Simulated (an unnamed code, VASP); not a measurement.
# LiO2 in two plane-wave programs

Aim: how closely do two programs agree when they are given the same cell, functional and k mesh? The cell is taken from a series of runs on this material, whose earlier steps may have relaxed, scaled, displaced or heated it; both programs get it as it stands.

Program: the unnamed code. Level of theory: plane waves, with VASP 6.6.1 beside it; PBE. Results are calculated unless marked as measured.

## (1) Set-up

It takes space group Fm-3m (No. 225, cubic). Conventional cell: a = 4.639 Å, b = 4.639 Å, c = 4.639 Å, α = 90.00°, β = 90.00°, γ = 90.00°. Li has 8 O at 2.01 Å nearest. O has 4 Li at 2.01 Å nearest. Farther neighbours and most contacts between anions are not listed.

## (2) the unnamed code: relaxation of cell and atoms, PBE

The unnamed code runs on its default PAW (the set named soft_2) files.

The relaxed volume is the usual yardstick between codes: in a stiff, nearly cubic crystal its relative difference is about their pressure difference at one cell divided by the bulk modulus.

File input.yaml:

```yaml
crystal:
  lattice:
    - [0.0, 2.3192542384, 2.3192542384]
    - [2.3192542384, 0.0, 2.3192542384]
    - [2.3192542384, 2.3192542384, 0.0]
  atoms:
    - { symbol: Li, position: [0.0, 0.0, 0.0] }
    - { symbol: O, position: [0.25, 0.25, 0.25] }
    - { symbol: O, position: [0.75, 0.75, 0.75] }
kpoints:
  mp_grid: { grid: [16, 16, 16] }
hamiltonian:
  xc: pbe
scf:
  occupations: { method: methfessel_paxton, width: 0.15 }
output:
  forces: true
  stress: true
  eigenvalues: true
relax:
  adjacent_minimum: "off"
  f_tol: 0.001
  max_steps: 60
  cell: { stress_tol: 0.01 }
```

On the command line:

```bash
$ dft run input.yaml --threads 4 --pin off --max-ram 8192MiB --backend cpu --events-out ev --progress --plain --runs-dir out
```

Numbers of over 12 decimals in the logs are rounded to 6 here.

Log:

```text
Engine: dft, aarch64-unknown-linux-gnu
Pseudopotentials: kind: paw
Pseudopotential: Li, paw, valence charge 3, recommended cutoff 420 eV (normal), Li.paw
Pseudopotential: O, paw, valence charge 6, recommended cutoff 420 eV (normal), O.paw
Functional definition: PBE
  parameter kappa = 0.804
  parameter beta = 0.066725
  exchange = pbe_x(kappa = kappa, mu = beta*pi^2/3)
  correlation = pbe_c(beta = beta)
Crystal: 3 atoms, lattice volume = 24.950 Å³
Basis set: ecut = 420 eV, 531 PW (Γ), exchange–correlation on 48×48×48 points (8 copies of the dense FFT grid, shifted against one another)
Bands: 12, of which v1, the nominal top of the filled ones, is band 8 counted from 1 (7 counted from 0)
Symmetry: 48 space group operations
Space group: Fm-3m (ITA 225), of the structure as read, at distance tolerance 2.9e-5 Å
k-points: 145 of 4096
Non-local potential: Li, projectors of the file, l = 0: 3, l = 1: 2, l = 2: 1
Non-local potential: O, projectors of the file, l = 0: 2, l = 1: 2, l = 2: 1
PAW form: soft (Blöchl's): semilocal exchange-correlation on the pseudo side does not see the compensation charge
PAW one-centre angular grid: Li, 110 points (default); XC on 64 Gauss nodes
PAW one-centre angular grid: O, 110 points (default); XC on 64 Gauss nodes
Initial density: superposition of atomic densities (neutral atoms: chi_scale 0, normalization atom), corrected by the library's trained network
Initial wavefunctions: pseudopotential atomic-orbital guess
Functional: x = pbe(κ = 0.804, μ = 0.219515), c = pbe(β = 0.066725)
SCF iter   1: F=—  HF=-1334.479010 eV  |F-HF|=—  |Δ(HF+E_count)|=         —  Δρ=1.09e-3  dr2=8.49e-5  ethr=1.77e-3  ⟨swp⟩=4.8  Hψ=8573  notcnv=0
preconditioner: auto → LDOS  [metal: Δε(μ)=0.011 eV  Ē_g=17.322 eV  σ=0.150 eV  W_gap=0.06  n_scr=8 (ndim 8)  ℏωp=26.8 eV  f_vac=0.015  D(μ)=2.43/eV (n_scr^D=26)  β→1.0]
SCF iter   2: F=—  HF=-1334.479249 eV  |F-HF|=—  |Δ(HF+E_count)|=   2.39e-4  S|Δr|=    0.00e0  Δρ=5.34e-4  dr2=4.57e-5  ethr=5.66e-7  ⟨swp⟩=2.0  Hψ=4004  notcnv=0
SCF iter   3: F=—  HF=-1334.479238 eV  |F-HF|=—  |Δ(HF+E_count)|=   1.05e-5  S|Δr|=    0.00e0  Δρ=2.00e-4  dr2=7.97e-6  ethr=3.05e-7  ⟨swp⟩=2.4  Hψ=2646  notcnv=0
SCF iter   4: F=-1334.479237 eV  HF=-1334.479237 eV  |F-HF|=5.75e-8  |Δ(HF+E_count)|=   1.52e-6  S|Δr|=    0.00e0  Δρ=2.82e-5  dr2=9.77e-8  ethr=6.67e-10  ⟨swp⟩=3.5  Hψ=7370  notcnv=0
SCF 1 converged in 4 iterations: F = -1334.479237 eV  dr2 = 9.77e-8
  greatest PAW one-centre occupation: 1.000 electrons in one spin orbital (limit 2), on the Li atom at site 0 (counted from 0), in its partial waves of l = 0
relax step   1: F+E_penalty+E_count = -1334.47923692 eV  Δ(F+E_penalty+E_count) = +0.000e0 eV  max|allowed force component| = 2.120e-18 eV/Å  Δτ_max = 0.0000 Å  P = -0.058 GPa  Ω = 24.950 Å³  (4 SCF iters, dr2 threshold 1.00e-7 eV, accepted)
[...]
relax step   2: F+E_penalty+E_count = -1334.47927672 eV  Δ(F+E_penalty+E_count) = -3.980e-5 eV  max|allowed force component| = 1.542e-17 eV/Å  Δτ_max = 0.0000 Å  P = -0.035 GPa  Ω = 24.944 Å³  energy of the carried Pulay correction = +3.799e-5 eV  (3 SCF iters, dr2 threshold 8.53e-9 eV, accepted)
[...]
relax step   3: F+E_penalty+E_count = -1334.47933397 eV  Δ(F+E_penalty+E_count) = -5.725e-5 eV  max|allowed force component| = 2.033e-17 eV/Å  Δτ_max = 0.0000 Å  P = +0.002 GPa  Ω = 24.935 Å³  energy of the carried Pulay correction = +9.433e-5 eV  (3 SCF iters, dr2 threshold 3.04e-9 eV, accepted)
[...]
relax step   4: F+E_penalty+E_count = -1334.47920752 eV  Δ(F+E_penalty+E_count) = +1.265e-4 eV  max|allowed force component| = 1.831e-17 eV/Å  Δτ_max = 0.0000 Å  P = -0.005 GPa  Ω = 24.935 Å³  stress off target by 4.95e-3 GPa  SCF on the basis re-selected at this cell (its energy is not comparable with the rows above)  (6 SCF iters)
basis re-selected at this cell: Δ(F+E_penalty+E_count) = +1.265e-4 eV, ΔP = -0.007 GPa vs the last step (what re-selecting the basis moved, of the pressure what is left beyond the Pulay correction that the steps carried, after the strain that the cell walked since its last selection, with what the two solves' SCF thresholds leave and, on support functions, any second-order correction that the steps lacked; it is no m [...]
SCF converged after 6 iterations
Stability not checked: this state was not tested for a lower state beside it, because cold or Methfessel-Paxton smearing, or corrected tetrahedra, fill the levels in a way that the test cannot read (fill_not_monotonic; see scf.lower_state_search)
Free energy (F): -1334.479208 eV
Harris-Foulkes:  -1334.479208 eV  (|F-HF|=2.27e-13)
Internal energy: -1334.478232 eV  (E = F + TS)
E sigma→0 (E₀):  -1334.478964 eV
Entropy (-TS):   -0.000975 eV (-0.325 meV/atom)
Fermi energy:    3.231195 eV
--- Per-component energies (eV) ---
  E_band       = -124.328698
  E_kinetic    = 361.208277
  E_local      = -694.183834  (includes V_loc(G=0)·N_el)
  E_nonlocal   = 64.390199
  E_hartree    = 211.096129
  E_xc         = -155.242414
  E_vxc        = -197.958368  (∫ρ·V_xc dr)
  E_paw        = -333.746183  (= ΣΔE_a)
  E_vpaw       = -79.981846  (= ΣTr[D̂ρ^β])
  E_aug_tail   = 0.004623  (compensation charges beyond the density's cutoff)
  E_ewald      = -788.005030
  E_smearing   = -0.000975  (= −TS)
  E_closure    = -0.000000  (closes the sum)
  Σ components = -1334.479208   (vs F -1334.479208, Δ=0.00e0)
--- Forces (eV/Å), atoms counted from 1 ---
  atom   1  Li     0.00000000    -0.00000000     0.00000000
  atom   2  O     -0.00000000    -0.00000000    -0.00000000
  atom   3  O      0.00000000     0.00000000     0.00000000
  max |Σ_I F_I| component: 2.31e-18 eV/Å
--- Stress (GPa, compression-positive) ---
       -0.004953      -0.000000      -0.000000
       -0.000000      -0.004953      -0.000000
       -0.000000      -0.000000      -0.004953
  P = ⅓ Tr σ = -0.0050 GPa (-0.050 kbar)
--- Band table (eV; the first three rows and the last of 145) ---
  k-point 0: bands = [... 4 lower, 0.6342, 0.6342, 3.3980, 3.3980, 3.3980, 14.7289, 17.2584, 17.2584]
  k-point 1: bands = [... 4 lower, 0.6458, 0.6458, 3.3455, 3.3520, 3.3520, 14.7505, 17.3513, 17.3513]
  k-point 2: bands = [... 4 lower, 0.6809, 0.6809, 3.1917, 3.2192, 3.2192, 14.8577, 17.6243, 17.6243]
  k-point 144: bands = [... 4 lower, -1.0106, 1.4971, 1.4971, 4.2821, 4.3266, 17.2995, 20.0208, 20.0208]
--- Relaxed structure (3 steps of the walk, 3 accepted, 1 SCFs on fresh bases) ---
  F+E_penalty+E_count = -1334.47920752 eV   max|allowed force component| = 1.831e-17 eV/Å   (the final SCF, on the basis selected at the relaxed cell)
  cell:  # Å, volume = 24.9354 Å³
    - [0, 2.318794, 2.318794]
    - [2.318794, 0, 2.318794]
    - [2.318794, 2.318794, 0]
  atoms:
    - { symbol: Li, position: [0, 0, 0] }
    - { symbol: O, position: [0.25, 0.25, 0.25] }
    - { symbol: O, position: [0.75, 0.75, 0.75] }
```

Wall time 3.8 s (4 threads of Arm Neoverse V1, shared host).

The column dr2 measures how far the density is from self-consistency, as an energy; F and HF (Harris–Foulkes) agree once it is small.

## (3) VASP: relaxation of cell and atoms, PBE

The same cell, functional, mesh and smearing now go to VASP, with its own data sets.

Lines of VASP's logs that name or quote its potential files are left out.

File INCAR:

```
PREC = Accurate ; ENCUT = 600
EDIFF = 1E-6 ; ISMEAR = 1
SIGMA = 0.15 ; LREAL = F
LASPH = T ; NELM = 80
ALGO = Normal ; ISIF = 3
LWAVE = F ; LCHARG = F
GGA = PE ; IBRION = 2
NSW = 80 ; EDIFFG = -0.001
```

File POSCAR:

```
LiO2
1.0
    0.0000000000      2.3192542384      2.3192542384
    2.3192542384      0.0000000000      2.3192542384
    2.3192542384      2.3192542384      0.0000000000
Li O
1 2
Direct
    0.0000000000      0.0000000000      0.0000000000
    0.2500000000      0.2500000000      0.2500000000
    0.7500000000      0.7500000000      0.7500000000
```

File KPOINTS:

```
regular mesh
0
Gamma
  16 16 16
```

PAW data sets: Li_sv and O (PBE family, release 64).

On the command line:

```bash
$ mpirun -np 1 vasp_std > vasp.out
```

Log:

```text
[banner, memory and clock lines left out]
POSCAR found type information on POSCAR LiO
 POSCAR found :  2 types and       3 ions
 LDA part: xc-table for (Slater+PW92), standard interpolation
 POSCAR, INCAR and KPOINTS ok, starting setup
 FFT: planning ... GRIDC
 FFT: planning ... GRID_SOFT
 FFT: planning ... GRID
 WAVECAR not read
 entering main loop
N       E                     dE             d eps       ncg     rms          rms(c)
DAV:   1     0.732681085696E+02    0.73268E+02   -0.83282E+03  3193   0.146E+03
DAV:   2    -0.839018637788E+01   -0.81658E+02   -0.78036E+02  4026   0.284E+02
DAV:   3    -0.116988774048E+02   -0.33087E+01   -0.32267E+01  3911   0.573E+01
DAV:   4    -0.118389465357E+02   -0.14007E+00   -0.13986E+00  4807   0.108E+01
DAV:   5    -0.118420567892E+02   -0.31103E-02   -0.31101E-02  4128   0.135E+00    0.153E+00
DAV:   6    -0.117970413565E+02    0.45015E-01   -0.13455E-01  3886   0.317E+00    0.709E-01
DAV:   7    -0.118033902684E+02   -0.63489E-02   -0.27195E-02  4641   0.138E+00    0.370E-01
DAV:   8    -0.118090179245E+02   -0.56277E-02   -0.54319E-03  3800   0.794E-01    0.578E-02
DAV:   9    -0.118091343780E+02   -0.11645E-03   -0.45080E-04  4333   0.193E-01    0.278E-02
DAV:  10    -0.118091477838E+02   -0.13406E-04   -0.61693E-05  3728   0.808E-02    0.508E-03
DAV:  11    -0.118091480223E+02   -0.23859E-06   -0.69797E-06  4280   0.271E-02
   1 F= -.11809148E+02 E0= -.11808826E+02  d E =-.118091E+02
[...]
2 F= -.11809391E+02 E0= -.11809066E+02  d E =-.242603E-03
[...]
3 F= -.11809424E+02 E0= -.11809098E+02  d E =-.275724E-03
[...]
4 F= -.11809393E+02 E0= -.11809065E+02  d E =-.245386E-03
[...]
5 F= -.11809428E+02 E0= -.11809101E+02  d E =-.279867E-03
       N       E                     dE             d eps       ncg     rms          rms(c)
DAV:   1    -0.118094306524E+02   -0.26288E-05   -0.56398E-05  3406   0.821E-02    0.113E-02
DAV:   2    -0.118094284878E+02    0.21647E-05   -0.56677E-06  3583   0.238E-02    0.362E-03
DAV:   3    -0.118094283437E+02    0.14410E-06   -0.70900E-07  1943   0.790E-03
   6 F= -.11809428E+02 E0= -.11809102E+02  d E =-.280321E-03
[... lines that VASP prints between these steps are left out, but for these:]
 ZBRENT: increasing intervall
 ZBRENT: bracketing found
 ZBRENT: interpolating
 ZBRENT: interpolating
 reached required accuracy - stopping structural energy minimisation
```

From OUTCAR (step 3):

```text
 ion  position               nearest neighbor table
   1  0.000  0.000  0.000-   3 2.01   3 2.01   3 2.01   2 2.01   3 2.01   2 2.01   2 2.01   2 2.01

   2  0.250  0.250  0.250-   1 2.01   1 2.01   1 2.01   1 2.01
   3  0.750  0.750  0.750-   1 2.01   1 2.01   1 2.01   1 2.01

----------------------------------------------------------------------------------------

  volume of cell :      24.9503

  direct lattice vectors                    reciprocal lattice vectors
     0.000000000  2.319254238  2.319254238    -0.215586541  0.215586541  0.215586541
     2.319254238  0.000000000  2.319254238     0.215586541 -0.215586541  0.215586541
     2.319254238  2.319254238  0.000000000     0.215586541  0.215586541 -0.215586541

 Following reciprocal coordinates:
            Coordinates               Weight
  0.000000  0.000000  0.000000      1.000000
  0.062500  0.000000  0.000000      8.000000
  0.125000  0.000000  0.000000      8.000000
  0.187500  0.000000  0.000000      8.000000
  0.250000  0.000000  0.000000      8.000000
  0.312500  0.000000  0.000000      8.000000
  0.375000  0.000000  0.000000      8.000000
  0.437500  0.000000  0.000000      8.000000
  0.500000  0.000000  0.000000      4.000000
  0.062500  0.062500  0.000000      6.000000
  0.125000  0.062500  0.000000     24.000000
  0.187500  0.062500  0.000000     24.000000
  0.250000  0.062500  0.000000     24.000000
  0.312500  0.062500  0.000000     24.000000
  0.375000  0.062500  0.000000     24.000000
  0.437500  0.062500  0.000000     24.000000
  0.500000  0.062500  0.000000     24.000000
 -0.437500  0.062500  0.000000     24.000000
 -0.375000  0.062500  0.000000     24.000000
 -0.312500  0.062500  0.000000     24.000000
 -0.250000  0.062500  0.000000     24.000000
 -0.187500  0.062500  0.000000     24.000000
 -0.125000  0.062500  0.000000     24.000000
 -0.062500  0.062500  0.000000     12.000000
 [... further k-points ...]
[...]
2     -16.1636      2.00000
      3     -15.3350      2.00000
      4      -1.1879      2.00000
      5      -0.8361      2.00000
      6      -0.8361      2.00000
      7      -0.4811      2.00000
      8      -0.2664      2.00000
      9      -0.2664      2.00000
     10      14.5842      0.00000
     11      18.2966      0.00000

 k-point     9 :       0.5000    0.0000    0.0000
  band No.  band energies     occupation
      1     -41.1098      2.00000
      2     -15.8342      2.00000
      3     -15.6789      2.00000
      4      -1.0708      2.00000
      5      -0.6821      2.00000
      6      -0.6821      2.00000
      7      -0.6449      2.00000
      8      -0.4521      2.00000
      9      -0.4521      2.00000
     10      14.6982      0.00000
     11      18.4922      0.00000

 k-point    10 :       0.0625    0.0625    0.0000
  band No.  band energies     occupation
      1     -41.1294      2.00000
      2     -17.6003      2.00000
      3     -13.5842      2.00000
      4      -1.5862      2.00000
      5      -1.5862      2.00000
      6      -1.3778      2.00000
      7       1.0262      1.70458
      8       1.2912     -0.06942
      9       1.2912     -0.06942
     10      12.6682      0.00000
     11      15.2808      0.00000

 k-point    11 :       0.1250    0.0625    0.0000
  band No.  band energies     occupation
      1     -41.1276      2.00000
      2     -17.5259      2.00000
      3     -13.6822      2.00000
      4      -1.6508      2.00000
      5      -1.6354      2.00000
      6      -1.2320      2.00000
      7       0.7555      2.00600
      8       1.2641     -0.06682
      9       1.2695     -0.06920
     10      12.7224      0.00000
     11      15.4502      0.00000

 [... further k-points ...]

------------------------ aborting loop because EDIFF is reached ----------------------------------------

  FORCE on cell =-STRESS in cart. coord.  units (eV):
  Direction    XX          YY          ZZ          XY          YZ          ZX
  --------------------------------------------------------------------------------------
  augment    28.72857    28.72857    28.72857    -0.00000    -0.00000    -0.00000
  -------------------------------------------------------------------------------------
  Total        0.0014076      0.0014076      0.0014076     -0.0000000     -0.0000000     -0.0000000
  in kB        0.0909647      0.0909647      0.0909647     -0.0000000     -0.0000000     -0.0000000
  external PRESSURE =       0.0909647 kB  Pullay stress =       0.0000000 kB

 VOLUME and BASIS-vectors are now :
 -----------------------------------------------------------------------------
  energy-cutoff  :      600.00
  volume of cell :       24.79
      direct lattice vectors                 reciprocal lattice vectors
     0.000000000  2.314375106  2.314375106    -0.216041038  0.216041038  0.216041038
     2.314375106 -0.000000000  2.314375106     0.216041038 -0.216041038  0.216041038
     2.314375106  2.314375106  0.000000000     0.216041038  0.216041038 -0.216041038

 POSITION                                       TOTAL-FORCE (eV/Angst)
 -----------------------------------------------------------------------------------
      0.00000      0.00000      0.00000        -0.000000      0.000000     -0.000000
      1.15719      1.15719      1.15719        -0.000000     -0.000000     -0.000000
      3.47156      3.47156      3.47156         0.000000      0.000000      0.000000
 -----------------------------------------------------------------------------------
    total drift:                                0.000000      0.000000      0.000000

  FREE ENERGIE OF THE ION-ELECTRON SYSTEM (eV)
  ---------------------------------------------------
  free  energy   TOTEN  =       -11.8094283437 eV

  energy  without entropy=      -11.8084487351  energy(sigma->0) =      -11.80910181

 reached required accuracy - stopping structural energy minimisation

[... 13 further parts left out ...]
```

## (4) Side by side

Known differences besides the potentials themselves: the cutoff is 420 eV in the unnamed code and 600 eV in VASP; the unnamed code adds a Pulay correction to the stress that steers its cell, VASP none. Total energies have different zeros and are not compared.

Both answers:

```
                                         quantity  unnamed  VASP  difference
                                      volume (Å³)   24.94  24.79     +0.57 %
edge a after relaxation, in the typed setting (Å)   3.279  3.273     +0.19 %
```

## (5) What came out

```yaml
difference_in_volume_relaxation_of_cell_and_atoms_pbe: 0.57 %
```

**Reading.** The difference in volume is 0.57 % (relaxation of cell and atoms, PBE), within the 1.2 % picked in this series as the mark of a large difference, as far as the stopping tolerances let one tell. Such differences can come from data sets, numerical settings and the points named under the comparisons, not from the functional's error against experiment.

[Lines on the potential files, build, host, timing and source positions are cut from VASP's logs without a mark.]

[Logs are printed without paths, hosts, clocks, repeated set-up lines and the standing remarks that a program may print on its own settings, such as how far it seeks lower states.]

[Hosts, paths, dates, database ids (printed as entryN), source tags and the programs' standing remarks are cut or masked in the printed files.]

[VASP runs that did not converge can be left out without a line of their own.]
